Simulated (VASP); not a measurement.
# GeI2 in VASP: a series of runs

Runs on GeI2. Level: PBEsol+D3(BJ). Tasks: single point.

Everything below comes from runs of VASP 6.6.1. Logs are shortened: lines on timing, memory, paths and dates and some standing lists are left out, and cuts for length are marked.

**1. The cell of the first run**

The cell holds a slab with vacuum, 3 atoms: a = 4.142 Å, b = 4.142 Å, c = 18.487 Å, α = 90.00°, β = 90.00°, γ = 120.00°.

**2. Single point, PBEsol+D3(BJ)**

INCAR reads:

```
ALGO = Normal
EDIFF = 1E-7
ENCUT = 520
GGA = PS
ISIF = 2
ISMEAR = -1
IVDW = 12
LASPH = True
LCHARG = False
LREAL = False
LWAVE = False
NBANDS = 21
NELM = 100
PREC = Accurate
SIGMA = 0.02
```

KPOINTS reads:

```
k-points
0
Gamma
  6 6 1
```

POSCAR reads:

```
GeI2
1.0
    4.1419595884     -0.0000000003      0.0000000000
   -2.0709797940      3.5870422252      0.0000000000
    0.0000000000      0.0000000000     18.4865039137
I Ge
2 1
Direct
    0.6666666667      0.3333333333      0.5941064482
    0.0000000000      0.0000000000      0.4059317028
    0.3333333333      0.6666666667      0.5000072180
```

Potentials or basis: VASP PAW PBE potentials, release 64 (I, Ge_d).

The run is started by

```sh
$ cat potpaw_PBE.64/I/POTCAR potpaw_PBE.64/Ge_d/POTCAR > POTCAR
$ mpirun -np 1 vasp_std > vasp.out
```

OUTCAR:

```text
EDIFF = 1E-7
   ENCUT = 520
   GGA = PS
   ISIF = 2
   ISMEAR = -1
   IVDW = 12
   LASPH = True
   LREAL = False
   NELM = 100
   PREC = Accurate
 IVDW          = 12

 ion  position               nearest neighbor table
   1  0.667  0.333  0.594-   3 2.96   3 2.96   3 2.96
   2  0.000  0.000  0.406-   3 2.96   3 2.96   3 2.96
   3  0.333  0.667  0.500-   2 2.96   2 2.96   2 2.96   1 2.96   1 2.96   1 2.96

  LATTYP: Found a hexagonal cell.
 ALAT       =     4.1419595884
 C/A-ratio  =     4.4632265282

  Lattice vectors:

 A1 = (   4.1419595884,  -0.0000000003,   0.0000000000)
 A2 = (  -2.0709797940,   3.5870422252,   0.0000000000)
 A3 = (   0.0000000000,   0.0000000000,  18.4865039137)

Analysis of symmetry for initial positions (statically):
=====================================================================
 Subroutine PRICEL returns:
 Original cell was already a primitive cell.

 Routine SETGRP: Setting up the symmetry group for a
 hexagonal supercell.

 Subroutine GETGRP returns: Found  6 space group operations
 (whereof  6 operations were pure point group operations)
 out of a pool of 24 trial point group operations.

The static configuration has the point symmetry C_3v.

Analysis of symmetry for dynamics (positions and initial velocities):
=====================================================================
 Subroutine PRICEL returns:
 Original cell was already a primitive cell.

 Routine SETGRP: Setting up the symmetry group for a
 hexagonal supercell.

 Subroutine GETGRP returns: Found  6 space group operations
 (whereof  6 operations were pure point group operations)
 out of a pool of 24 trial point group operations.

The dynamic configuration has the point symmetry C_3v.

 Subroutine INISYM returns: Found  6 space group operations
 (whereof  6 operations are pure point group operations),
 and found     1 'primitive' translations

----------------------------------------------------------------------------------------

                                     Primitive cell

  volume of cell :     274.6611

  direct lattice vectors                    reciprocal lattice vectors
     4.141959588 -0.000000000  0.000000000     0.241431617  0.139390609  0.000000000
    -2.070979794  3.587042225  0.000000000     0.000000000  0.278781218  0.000000000
     0.000000000  0.000000000 18.486503914     0.000000000  0.000000000  0.054093516

  length of vectors
     4.141959588  4.141959588 18.486503914     0.278781218  0.278781218  0.054093516

  position of ions in fractional coordinates (direct lattice)
     0.666666667  0.333333333  0.594106448
     0.000000000  0.000000000  0.405931703
     0.333333333  0.666666667  0.500007218

  ion indices of the primitive-cell ions
   primitive index   ion index
                 1           1
                 2           2
                 3           3

----------------------------------------------------------------------------------------

 KPOINTS: k-points

Automatic generation of k-mesh.
 Grid dimensions read from file:
 generate k-points for:    6    6    1

 Generating k-lattice:

  Cartesian coordinates                     Fractional coordinates (reciprocal lattice)
     0.040238603  0.023231768  0.000000000     0.166666667  0.000000000  0.000000000
     0.000000000  0.046463536  0.000000000    -0.000000000  0.166666667  0.000000000
     0.000000000  0.000000000  0.054093516     0.000000000  0.000000000  1.000000000

  Length of vectors
     0.046463536  0.046463536  0.054093516

  Shift w.r.t. Gamma in fractional coordinates (k-lattice)
     0.000000000  0.000000000  0.000000000

 Subroutine IBZKPT returns following result:
 ===========================================

 Found      7 irreducible k-points:

 Following reciprocal coordinates:
            Coordinates               Weight
  0.000000  0.000000  0.000000      1.000000
  0.166667 -0.000000  0.000000      6.000000
  0.333333 -0.000000  0.000000      6.000000
  0.500000 -0.000000  0.000000      3.000000
  0.166667  0.166667  0.000000      6.000000
  0.333333  0.166667  0.000000     12.000000
  0.333333  0.333333  0.000000      2.000000
   k-points           NKPTS =      7   k-points in BZ     NKDIM =      7   number of bands    NBANDS=     21
   number of dos      NEDOS =    301   number of ions     NIONS =      3
   total plane-waves  NPLWV = 143360
   dimension x,y,z NGX =    32 NGY =   32 NGZ =  140
   dimension x,y,z NGXF=    64 NGYF=   64 NGZF=  280
   ions per type =               2   1
   NGX,Y,Z   is equivalent  to a cutoff of  12.84, 12.84, 12.59 a.u.
   NGXF,Y,Z  is equivalent  to a cutoff of  25.69, 25.69, 25.18 a.u.
 SYSTEM =  unknown system
   PREC   = accura    normal or accurate (medium, high low for compatibility)
   ISTART =      0    job   : 0-new  1-cont  2-samecut
   ICHARG =      2    charge: 1-file 2-atom 10-const
   ISPIN  =      1    spin polarized calculation?
   LNONCOLLINEAR =      F non collinear calculations
   LSORBIT =      F    spin-orbit coupling
   LASPH  =      T    aspherical Exc in radial PAW
   ENCUT  =  520.0 eV  38.22 Ry    6.18 a.u.   7.70  7.70 34.37*2*pi/ulx,y,z
   NELM   =    100;   NELMIN=  2; NELMDL= -5     # of ELM steps
   EDIFF  = 0.1E-06   stopping-criterion for ELM
   LREAL  =      F    real-space projection
   EDIFFG = 0.1E-05   stopping-criterion for IOM
   NSW    =      0    number of steps for IOM
   IBRION =     -1    ionic relax: 0-MD 1-quasi-New 2-CG
   NFREE  =      0    steps in history (QN), initial steepest desc. (CG)
   ISIF   =      2    stress and relaxation
   ISYM   =      2    0-nonsym 1-usesym 2-fastsym
   POTIM  = 0.5000    time-step for ionic-motion
   TEBEG  =    0.0;   TEEND  =   0.0 temperature during run
   PSTRESS=    0.0 pullay stress
   NELECT =      28.0000    total number of electrons
   NUPDOWN=      -1.0000    fix difference up-down
   EMIN   =  10.00;   EMAX   =-10.00  energy-range for DOS
   EFERMI =   0.00;   METHOD = LEGACY
   ISMEAR =    -1;   SIGMA  =   0.02  broadening in eV -4-tet -1-fermi 0-gaus
   EFERMI_NEDOS =   21; number of points for ismear=-14 and -15
   IALGO  =     38    algorithm
   IMIX   =      4    mixing-type and parameters
     AMIX     =   0.40;   BMIX     =  1.00
     AMIX_MAG =   1.60;   BMIX_MAG =  1.00
  volume/ion in A,a.u.               =      91.55       617.83
  Fermi-wavevector in a.u.,A,eV,Ry     =   0.764766  1.445198  7.957595  0.584867
  Thomas-Fermi vector in A             =   1.864739
   LORBIT       =      0    0 simple, 1 ext, 2 COOP (PROOUT), +10 PAW based schemes
   GGA     = PS    functional components
   LHFCALC =     F    Hartree Fock is set to
   AEXX    =    0.0000 exact exchange contribution
   IVDW    =    12    specifies the selected vdW correction
   LEPSILON=     F    determine dielectric tensor
   LRPA    =     F    only Hartree local field effects (RPA)
 non-spin polarized calculation
  energy-cutoff  :      520.00
  volume of cell :      274.66
 maximum number of plane-waves:      7431
 NGX is ok and might be reduce to    32
   NGX = 15   NGY = 15   NGZ = 69

 number of electron      28.0000003 magnetization

 Free energy of the ion-electron system (eV)
  ---------------------------------------------------
  ext. energy  EPLUGINS =         0.00000000
  ---------------------------------------------------
  free energy    TOTEN  =        -9.38850846 eV

  energy without entropy =       -9.38850846  energy(sigma->0) =       -9.38850846

 E-fermi :  -1.7830     XC(G=0):  -3.7612

 val. band max:       -2.2834828834   @ k =   0.1667  -0.0000   0.0000
 cond. band min:      -0.2091271501   @ k =   0.0000   0.0000   0.0000
 fundamental gap:      2.0743557334
 Fermi energy:        -1.7829594374

 k-point     1 :       0.0000    0.0000    0.0000
  band No.  band energies     occupation
      1     -26.3948      2.00000
      2     -26.3948      2.00000
      3     -26.3912      2.00000
      4     -26.3889      2.00000
      5     -26.3889      2.00000
      6     -15.3578      2.00000
[... 13 lines left out ...]
     20       3.9513      0.00000
     21       4.4904      0.00000

 k-point     2 :       0.1667   -0.0000    0.0000
  band No.  band energies     occupation
      1     -26.3957      2.00000
      2     -26.3945      2.00000
      3     -26.3908      2.00000
      4     -26.3890      2.00000
      5     -26.3884      2.00000
      6     -15.1737      2.00000
[... 13 lines left out ...]
     20       3.9635      0.00000
     21       4.3644      0.00000

 k-point     3 :       0.3333   -0.0000    0.0000
  band No.  band energies     occupation
      1     -26.3976      2.00000
      2     -26.3942      2.00000
      3     -26.3904      2.00000
      4     -26.3886      2.00000
      5     -26.3871      2.00000
      6     -14.7156      2.00000
[... 13 lines left out ...]
     20       4.4107      0.00000
     21       5.2631      0.00000

 k-point     4 :       0.5000   -0.0000    0.0000
  band No.  band energies     occupation
      1     -26.3985      2.00000
      2     -26.3942      2.00000
      3     -26.3905      2.00000
      4     -26.3881      2.00000
      5     -26.3863      2.00000
      6     -14.3585      2.00000
[... 13 lines left out ...]
     20       5.2989      0.00000
     21       5.4433      0.00000

 k-point     5 :       0.1667    0.1667    0.0000
  band No.  band energies     occupation
      1     -26.3968      2.00000
      2     -26.3946      2.00000
      3     -26.3901      2.00000
      4     -26.3891      2.00000
      5     -26.3875      2.00000
      6     -14.8498      2.00000
[... 13 lines left out ...]
     20       4.2765      0.00000
     21       4.2990      0.00000

 k-point     6 :       0.3333    0.1667    0.0000
  band No.  band energies     occupation
      1     -26.3977      2.00000
      2     -26.3948      2.00000
      3     -26.3899      2.00000
      4     -26.3884      2.00000
      5     -26.3868      2.00000
      6     -14.4092      2.00000
[... 13 lines left out ...]
     20       5.0120      0.00000
     21       5.5097      0.00000

 k-point     7 :       0.3333    0.3333    0.0000
  band No.  band energies     occupation
      1     -26.3964      2.00000
      2     -26.3964      2.00000
      3     -26.3890      2.00000
      4     -26.3878      2.00000
      5     -26.3878      2.00000
      6     -14.1863      2.00000
[... 13 lines left out ...]
     20       5.2407      0.00000
     21       5.4878      0.00000

------------------------ aborting loop because EDIFF is reached ----------------------------------------

 Edisp (eV)   -0.58435

 E8    (eV) :    -0.4027

  FORCE on cell =-STRESS in cart. coord.  units (eV):
  Direction    XX          YY          ZZ          XY          YZ          ZX
  --------------------------------------------------------------------------------------
  -------------------------------------------------------------------------------------
  Total      -0.00591    -0.00591     0.09682     0.00000    -0.00000     0.00000
  in kB      -0.03448    -0.03448     0.56478     0.00000    -0.00000     0.00000
  external pressure =        0.17 kB  Pullay stress =        0.00 kB

 VOLUME and BASIS-vectors are now :
 -----------------------------------------------------------------------------
  energy-cutoff  :      520.00
  volume of cell :      274.66
      direct lattice vectors                 reciprocal lattice vectors
     4.141959588 -0.000000000  0.000000000     0.241431617  0.139390609  0.000000000
    -2.070979794  3.587042225  0.000000000     0.000000000  0.278781218  0.000000000
     0.000000000  0.000000000 18.486503914     0.000000000  0.000000000  0.054093516

 POSITION                                       TOTAL-FORCE (eV/Angst)
 -----------------------------------------------------------------------------------
      2.07098      1.19568     10.98295        -0.000000      0.000000      0.032744
      0.00000      0.00000      7.50426        -0.000000      0.000000     -0.034444
     -0.00000      2.39136      9.24339         0.000000     -0.000000      0.001700
 -----------------------------------------------------------------------------------
    total drift:                               -0.000001      0.000000      0.000058

  FREE ENERGIE OF THE ION-ELECTRON SYSTEM (eV)
  ---------------------------------------------------
  free  energy   TOTEN  =        -9.9728602107 eV

  energy  without entropy=       -9.9728602107  energy(sigma->0) =       -9.97286021
```

Run time: 2 min. Hardware: 1 thread of Intel Xeon 8259CL, shared host; peak memory 0.39 GiB.

Results:

```
Free energy                : -9.9729 eV
Largest force              : 0.034 eV/Å
Band gap on the k mesh     : 2.07 eV (least direct gap 2.49 eV)
Dispersion energy per atom : -0.195 eV
```

Forces in eV/Å, atoms in the order of the input:
```
I    0.000  0.000  0.033
I    0.000  0.000 -0.034
Ge   0.000  0.000  0.002
```

Caveat: there is no dipole correction, which matters where the two faces differ; the PAW data sets were made with another functional, which shifts forces and pressure a little; spin-orbit coupling is left out, which moves the levels of the heavy elements.

**3. Single point, PBEsol+D3(BJ)**

This run uses another cell than the first one.

INCAR reads:

```
ALGO = Normal
EDIFF = 1E-6
ENCUT = 520
GGA = PS
ISIF = 2
ISMEAR = -1
IVDW = 12
LASPH = True
LCHARG = True
LELF = True
LREAL = False
LVHAR = True
LWAVE = False
NBANDS = 21
NELM = 80
PREC = Accurate
SIGMA = 0.02
```

KPOINTS is that of step 2.

POSCAR reads:

```
GeI2
1.0
    4.2631292830      0.0000000000      0.0000000000
   -2.1315646410      3.6919782580      0.0000000000
    0.0000000000      0.0000000000     18.4865039137
I Ge
2 1
Direct
    0.6666666670      0.3333333330      0.5942986280
    0.0000000000      0.0000000000      0.4057013720
    0.3333333330      0.6666666670      0.5000453690
```

Potentials or basis: VASP PAW PBE potentials, release 64 (I, Ge_d).

The run is started by

```sh
$ cat potpaw_PBE.64/I/POTCAR potpaw_PBE.64/Ge_d/POTCAR > POTCAR
$ mpirun -np 1 vasp_std > vasp.out
```

Wall time 1.8 min (1 thread of Intel Xeon 8259CL, shared host); peak memory 0.39 GiB.

Results (log left out):

```
Free energy                : -9.9321 eV
Largest force              : 0.227 eV/Å
Band gap on the k mesh     : 2.06 eV (least direct gap 2.51 eV)
Dispersion energy per atom : -0.184 eV
```

Forces in eV/Å, atoms in the order of the input:
```
I    0.000  0.000 -0.221
I    0.000  0.000  0.227
Ge   0.000  0.000 -0.006
```

Levels at points of the mesh, in eV from the valence-band top:
```
           k point  band 11  band 12  band 13  band 14  band 15  band 16  band 17  band 18
(0.00, 0.00, 0.00)    -1.04    -0.79    -0.79    -0.54     2.06     2.74     2.74     5.37
(0.50, 0.00, 0.00)    -2.24    -1.31    -0.98    -0.90     2.90     3.60     3.85     5.13
```

Caveat: there is no dipole correction, which matters where the two faces differ; the PAW data sets were made with another functional, which shifts forces and pressure a little; spin-orbit coupling is left out, which moves the levels of the heavy elements.
